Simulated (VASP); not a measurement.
# Th (Im-3m) in VASP: a series of runs

Th is run at these levels: PBE; tasks: electric field gradients, single point.

Program: VASP 6.6.1. These are calculated values, not measurements. Logs are shortened: lines on timing, memory, paths and dates and some standing lists are left out, and cuts for length are marked.

## (1) The cell of the first run

It takes space group Im-3m (No. 229, cubic). The conventional cell has a = 4.177 Å, b = 4.177 Å, c = 4.177 Å, α = 90.00°, β = 90.00°, γ = 90.00°. Th (site symmetry m-3m) has 14 Th at 3.62 to 4.18 Å within 4.8 Å.

This isn't the form of Th at room conditions, which is fcc.

## (2) Electric field gradients, PBE (36.45 Å³/atom)

INCAR reads:

```
SYSTEM = Th
ALGO = Normal
EDIFF = 1E-8
ENCUT = 400
GGA = PE
GGA_COMPAT = .FALSE.
ISIF = 2
ISMEAR = -1
LASPH = .TRUE.
LCHARG = .FALSE.
LEFG = .TRUE.
LMAXMIX = 6
LREAL = .FALSE.
LWAVE = .FALSE.
NBANDS = 12
NELM = 200
PREC = Accurate
SIGMA = 0.03
```

KPOINTS reads:

```
k-points
0
G
  14 14 14
  0 0 0
```

POSCAR reads:

```
Th
1.0
   -2.0886945132      2.0886945132      2.0886945132
    2.0886945132     -2.0886945132      2.0886945132
    2.0886945132      2.0886945132     -2.0886945132
Th
1
Direct
    0.0000000000      0.0000000000      0.0000000000
```

Potentials or basis: VASP PAW PBE potentials, release 64 (Th).

On the command line:

```
$ cat potpaw_PBE.64/Th/POTCAR > POTCAR
$ mpirun -np 1 vasp_std > vasp.out
```

OUTCAR:

```text
SYSTEM = Th
   EDIFF = 1E-8
   ENCUT = 400
   GGA = PE
   ISIF = 2
   ISMEAR = -1
   LASPH = .TRUE.
   LREAL = .FALSE.
   NELM = 200
   PREC = Accurate

 ion  position               nearest neighbor table
   1  0.000  0.000  0.000-

  LATTYP: Found a body centered cubic cell.
 ALAT       =     4.1773890264

  Lattice vectors:

 A1 = (  -2.0886945132,   2.0886945132,   2.0886945132)
 A2 = (   2.0886945132,  -2.0886945132,   2.0886945132)
 A3 = (   2.0886945132,   2.0886945132,  -2.0886945132)

Analysis of symmetry for initial positions (statically):
=====================================================================
 Subroutine PRICEL returns:
 Original cell was already a primitive cell.

 Routine SETGRP: Setting up the symmetry group for a
 body centered cubic supercell.

 Subroutine GETGRP returns: Found 48 space group operations
 (whereof 48 operations were pure point group operations)
 out of a pool of 48 trial point group operations.

The static configuration has the point symmetry O_h .

Analysis of symmetry for dynamics (positions and initial velocities):
=====================================================================
 Subroutine PRICEL returns:
 Original cell was already a primitive cell.

 Routine SETGRP: Setting up the symmetry group for a
 body centered cubic supercell.

 Subroutine GETGRP returns: Found 48 space group operations
 (whereof 48 operations were pure point group operations)
 out of a pool of 48 trial point group operations.

The dynamic configuration has the point symmetry O_h .

 Subroutine INISYM returns: Found 48 space group operations
 (whereof 48 operations are pure point group operations),
 and found     1 'primitive' translations

----------------------------------------------------------------------------------------

                                     Primitive cell

  volume of cell :      36.4489

  direct lattice vectors                    reciprocal lattice vectors
    -2.088694513  2.088694513  2.088694513     0.000000000  0.239383977  0.239383977
     2.088694513 -2.088694513  2.088694513     0.239383977  0.000000000  0.239383977
     2.088694513  2.088694513 -2.088694513     0.239383977  0.239383977  0.000000000

  length of vectors
     3.617725018  3.617725018  3.617725018     0.338540067  0.338540067  0.338540067

  position of ions in fractional coordinates (direct lattice)
     0.000000000  0.000000000  0.000000000

  ion indices of the primitive-cell ions
   primitive index   ion index
                 1           1

----------------------------------------------------------------------------------------

 KPOINTS: k-points

Automatic generation of k-mesh.
 Grid dimensions read from file:
 generate k-points for:   14   14   14

 Generating k-lattice:

  Cartesian coordinates                     Fractional coordinates (reciprocal lattice)
     0.000000000  0.017098856  0.017098856     0.071428571  0.000000000  0.000000000
     0.017098856  0.000000000  0.017098856     0.000000000  0.071428571  0.000000000
     0.017098856  0.017098856  0.000000000     0.000000000  0.000000000  0.071428571

  Length of vectors
     0.024181433  0.024181433  0.024181433

  Shift w.r.t. Gamma in fractional coordinates (k-lattice)
     0.000000000  0.000000000  0.000000000

 Subroutine IBZKPT returns following result:
 ===========================================

 Found    104 irreducible k-points:

 Following reciprocal coordinates:
            Coordinates               Weight
  0.000000  0.000000  0.000000      1.000000
  0.071429  0.000000  0.000000     12.000000
  0.142857  0.000000  0.000000     12.000000
  0.214286  0.000000  0.000000     12.000000
  0.285714  0.000000  0.000000     12.000000
  0.357143  0.000000  0.000000     12.000000
[... 16 lines left out ...]
  0.285714  0.285714  0.000000     24.000000
  0.357143  0.285714  0.000000     24.000000
 [... further k-points ...]
   k-points           NKPTS =    104   k-points in BZ     NKDIM =    104   number of bands    NBANDS=     12
   number of dos      NEDOS =    301   number of ions     NIONS =      1
   total plane-waves  NPLWV =  13824
   dimension x,y,z NGX =    24 NGY =   24 NGZ =   24
   dimension x,y,z NGXF=    48 NGYF=   48 NGZF=   48
   ions per type =               1
   NGX,Y,Z   is equivalent  to a cutoff of  11.03, 11.03, 11.03 a.u.
   NGXF,Y,Z  is equivalent  to a cutoff of  22.06, 22.06, 22.06 a.u.
 SYSTEM =  Th
   PREC   = accura    normal or accurate (medium, high low for compatibility)
   ISTART =      0    job   : 0-new  1-cont  2-samecut
   ICHARG =      2    charge: 1-file 2-atom 10-const
   ISPIN  =      1    spin polarized calculation?
   LNONCOLLINEAR =      F non collinear calculations
   LSORBIT =      F    spin-orbit coupling
   LASPH  =      T    aspherical Exc in radial PAW
   ENCUT  =  400.0 eV  29.40 Ry    5.42 a.u.   5.90  5.90  5.90*2*pi/ulx,y,z
   NELM   =    200;   NELMIN=  2; NELMDL= -5     # of ELM steps
   EDIFF  = 0.1E-07   stopping-criterion for ELM
   LREAL  =      F    real-space projection
   EDIFFG = 0.1E-06   stopping-criterion for IOM
   NSW    =      0    number of steps for IOM
   IBRION =     -1    ionic relax: 0-MD 1-quasi-New 2-CG
   NFREE  =      0    steps in history (QN), initial steepest desc. (CG)
   ISIF   =      2    stress and relaxation
   ISYM   =      2    0-nonsym 1-usesym 2-fastsym
   POTIM  = 0.5000    time-step for ionic-motion
   TEBEG  =    0.0;   TEEND  =   0.0 temperature during run
   PSTRESS=    0.0 pullay stress
   NELECT =      12.0000    total number of electrons
   NUPDOWN=      -1.0000    fix difference up-down
   EMIN   =  10.00;   EMAX   =-10.00  energy-range for DOS
   EFERMI =   0.00;   METHOD = LEGACY
   ISMEAR =    -1;   SIGMA  =   0.03  broadening in eV -4-tet -1-fermi 0-gaus
   EFERMI_NEDOS =   21; number of points for ismear=-14 and -15
   IALGO  =     38    algorithm
   IMIX   =      4    mixing-type and parameters
     AMIX     =   0.40;   BMIX     =  1.00
     AMIX_MAG =   1.60;   BMIX_MAG =  1.00
  volume/ion in A,a.u.               =      36.45       245.97
  Fermi-wavevector in a.u.,A,eV,Ry     =   1.130421  2.136186 17.386236  1.277852
  Thomas-Fermi vector in A             =   2.267118
   LORBIT       =      0    0 simple, 1 ext, 2 COOP (PROOUT), +10 PAW based schemes
   GGA     = PE    functional components
   LHFCALC =     F    Hartree Fock is set to
   AEXX    =    0.0000 exact exchange contribution
   IVDW    =     0    specifies the selected vdW correction
   LEPSILON=     F    determine dielectric tensor
   LRPA    =     F    only Hartree local field effects (RPA)
 non-spin polarized calculation
  energy-cutoff  :      400.00
  volume of cell :       36.45
 maximum number of plane-waves:       682
   NGX = 11   NGY = 11   NGZ = 11

 number of electron      12.0000000 magnetization

 Free energy of the ion-electron system (eV)
  ---------------------------------------------------
  ext. energy  EPLUGINS =         0.00000000
  ---------------------------------------------------
  free energy    TOTEN  =        -7.23465670 eV

  energy without entropy =       -7.22911784  energy(sigma->0) =       -7.23188727

 E-fermi :   6.5407     XC(G=0): -10.3371

 val. band max:        6.5160952033   @ k =   0.3571   0.2857   0.0000
 cond. band min:       6.5651881874   @ k =   0.2857   0.2143   0.2143
 fundamental gap:      0.0490929841
 Fermi energy:         6.5406639487

 k-point     1 :       0.0000    0.0000    0.0000
  band No.  band energies     occupation
      1     -33.2253      2.00000
      2     -10.2496      2.00000
      3     -10.2496      2.00000
      4     -10.2496      2.00000
      5       1.9795      2.00000
      6       7.7020      0.00000
      7       7.7020      0.00000
      8       7.7020      0.00000
      9       7.7782      0.00000
     10       7.7782      0.00000
     11       7.7782      0.00000
     12       9.3401      0.00000

 k-point     2 :       0.0714    0.0000    0.0000
  band No.  band energies     occupation
      1     -33.2183      2.00000
      2     -10.3465      2.00000
      3     -10.2774      2.00000
      4     -10.2507      2.00000
      5       2.1773      2.00000
      6       7.3234      0.00000
      7       7.3519      0.00000
      8       7.6927      0.00000
      9       7.8430      0.00000
     10       8.0869      0.00000
     11       8.1009      0.00000
     12       9.2902      0.00000
[... 316 lines left out ...]
 k-point    24 :       0.3571    0.2857    0.0000
  band No.  band energies     occupation
      1     -33.0638      2.00000
      2     -11.5265      2.00000
      3     -11.2819      2.00000
      4     -10.4662      2.00000
      5       5.1169      2.00000
      6       6.5161      1.38803
      7       7.0484      0.00000
      8       8.1059      0.00000
      9       8.3482      0.00000
     10       8.5649      0.00000
     11       9.1153      0.00000
     12       9.1285      0.00000

 [... further k-points ...]

------------------------ aborting loop because EDIFF is reached ----------------------------------------

  FORCE on cell =-STRESS in cart. coord.  units (eV):
  Direction    XX          YY          ZZ          XY          YZ          ZX
  --------------------------------------------------------------------------------------
  -------------------------------------------------------------------------------------
  Total       -1.1946627     -1.1946627     -1.1946627      0.0000000     -0.0000000     -0.0000000
  in kB      -52.5135189    -52.5135189    -52.5135189      0.0000000     -0.0000000     -0.0000000
  external PRESSURE =     -52.5135189 kB  Pullay stress =       0.0000000 kB

 VOLUME and BASIS-vectors are now :
 -----------------------------------------------------------------------------
  energy-cutoff  :      400.00
  volume of cell :       36.45
      direct lattice vectors                 reciprocal lattice vectors
    -2.088694513  2.088694513  2.088694513     0.000000000  0.239383977  0.239383977
     2.088694513 -2.088694513  2.088694513     0.239383977  0.000000000  0.239383977
     2.088694513  2.088694513 -2.088694513     0.239383977  0.239383977  0.000000000

 POSITION                                       TOTAL-FORCE (eV/Angst)
 -----------------------------------------------------------------------------------
      0.00000      0.00000      0.00000        -0.000000      0.000000     -0.000000
 -----------------------------------------------------------------------------------
    total drift:                                0.000000     -0.000000     -0.000000

  FREE ENERGIE OF THE ION-ELECTRON SYSTEM (eV)
  ---------------------------------------------------
  free  energy   TOTEN  =        -7.2346567040 eV

  energy  without entropy=       -7.2291178366  energy(sigma->0) =       -7.23188727

 Electric field gradients (V/A^2)
---------------------------------------------------------------------
 ion       V_xx      V_yy      V_zz      V_xy      V_xz      V_yz
---------------------------------------------------------------------
   1      -0.000    -0.000     0.000     0.000     0.000     0.000
---------------------------------------------------------------------

 Electric field gradients after diagonalization (V/A^2)
 (convention: |V_zz| > |V_xx| > |V_yy|)
----------------------------------------------------------------------
 ion       V_xx      V_yy      V_zz     asymmetry (V_yy - V_xx)/ V_zz
----------------------------------------------------------------------
   1      -0.000    -0.000     0.001       0.000
----------------------------------------------------------------------

           NMR quadrupolar parameters

 Cq : quadrupolar parameter    Cq=e*Q*V_zz/h
 eta: asymmetry parameters     (V_yy - V_xx)/ V_zz
 Q  : nuclear electric quadrupole moment in mb (millibarn)
----------------------------------------------------------------------
 ion       Cq(MHz)       eta       Q (mb)
----------------------------------------------------------------------
   1       0.000       0.000       1.000
----------------------------------------------------------------------
```

Wall time 19 s (1 thread of Intel Xeon Platinum 8488C (Sapphire Rapids), shared host); peak memory 0.17 GiB.

What came out:

| Quantity | Value |
| --- | --- |
| Free energy | -7.2347 eV |
| Pressure | -5.3 GPa |
| Band gap on the k mesh | zero (bands 6 and 7 overlap by 1.59 eV) |
| Largest electric field gradient by atom | under 0.05 V/Å² on every atom |

Caveat: the cell stands under tension; spin-orbit coupling is left out, which moves the levels of the heavy elements.

## (3) Single point, PBE

This run uses another cell than the first one, of 34.71 Å³/atom.

POSCAR reads:

```
Th
1.0
   -2.0550000000      2.0550000000      2.0550000000
    2.0550000000     -2.0550000000      2.0550000000
    2.0550000000      2.0550000000     -2.0550000000
Th
1
Direct
    0.0000000000      0.0000000000      0.0000000000
```

INCAR.step1 reads:

```
SYSTEM = Th
ALGO = Normal
EDIFF = 1E-6
ENCUT = 400
GGA = PE
GGA_COMPAT = .FALSE.
ISIF = 2
ISMEAR = -1
LASPH = .TRUE.
LCHARG = .TRUE.
LMAXMIX = 6
LORBIT = 11
LREAL = .FALSE.
LWAVE = .FALSE.
NBANDS = 12
NEDOS = 2001
NELM = 200
PREC = Accurate
SIGMA = 0.03
```

KPOINTS.step1 reads:

```
k-points
0
G
  14 14 14
  0 0 0
```

INCAR.step2 reads:

```
SYSTEM = Th
ALGO = Normal
EDIFF = 1E-6
ENCUT = 400
GGA = PE
GGA_COMPAT = .FALSE.
ICHARG = 11
ISIF = 2
ISMEAR = -5
LASPH = .TRUE.
LCHARG = .FALSE.
LMAXMIX = 6
LORBIT = 11
LREAL = .FALSE.
LWAVE = .FALSE.
NEDOS = 2001
NELM = 200
PREC = Accurate
SIGMA = 0.03
```

KPOINTS.step2 reads:

```
k-points
0
G
  21 21 21
  0 0 0
```

Potentials or basis: VASP PAW PBE potentials, release 64 (Th).

On the command line:

```
$ cat potpaw_PBE.64/Th/POTCAR > POTCAR
$ cp INCAR.step1 INCAR
$ cp KPOINTS.step1 KPOINTS
$ mpirun -np 1 vasp_std > vasp.out
$ cp INCAR.step2 INCAR
$ cp KPOINTS.step2 KPOINTS
$ mpirun -np 1 vasp_std > vasp.out
```

Wall time 37 s (1 thread of Intel Xeon Platinum 8488C (Sapphire Rapids), shared host); peak memory 0.23 GiB.

Results (log left out):

| Property | Result |
| --- | --- |
| Valence electrons inside the program's atomic spheres | Th 9.40 |

Levels at points of the mesh, in eV from the Fermi level:
| k point | band 4 | band 5 | band 6 | band 7 | band 8 | band 9 |
| --- | --- | --- | --- | --- | --- | --- |
| (0.00, 0.00, 0.00) | -16.61 | -4.61 | 1.15 | 1.15 | 1.15 | 1.27 |

Caveat: spin-orbit coupling is left out, which moves the levels of the heavy elements.

The gap in the log of VASP goes by the Fermi energy; the results here count the filled bands.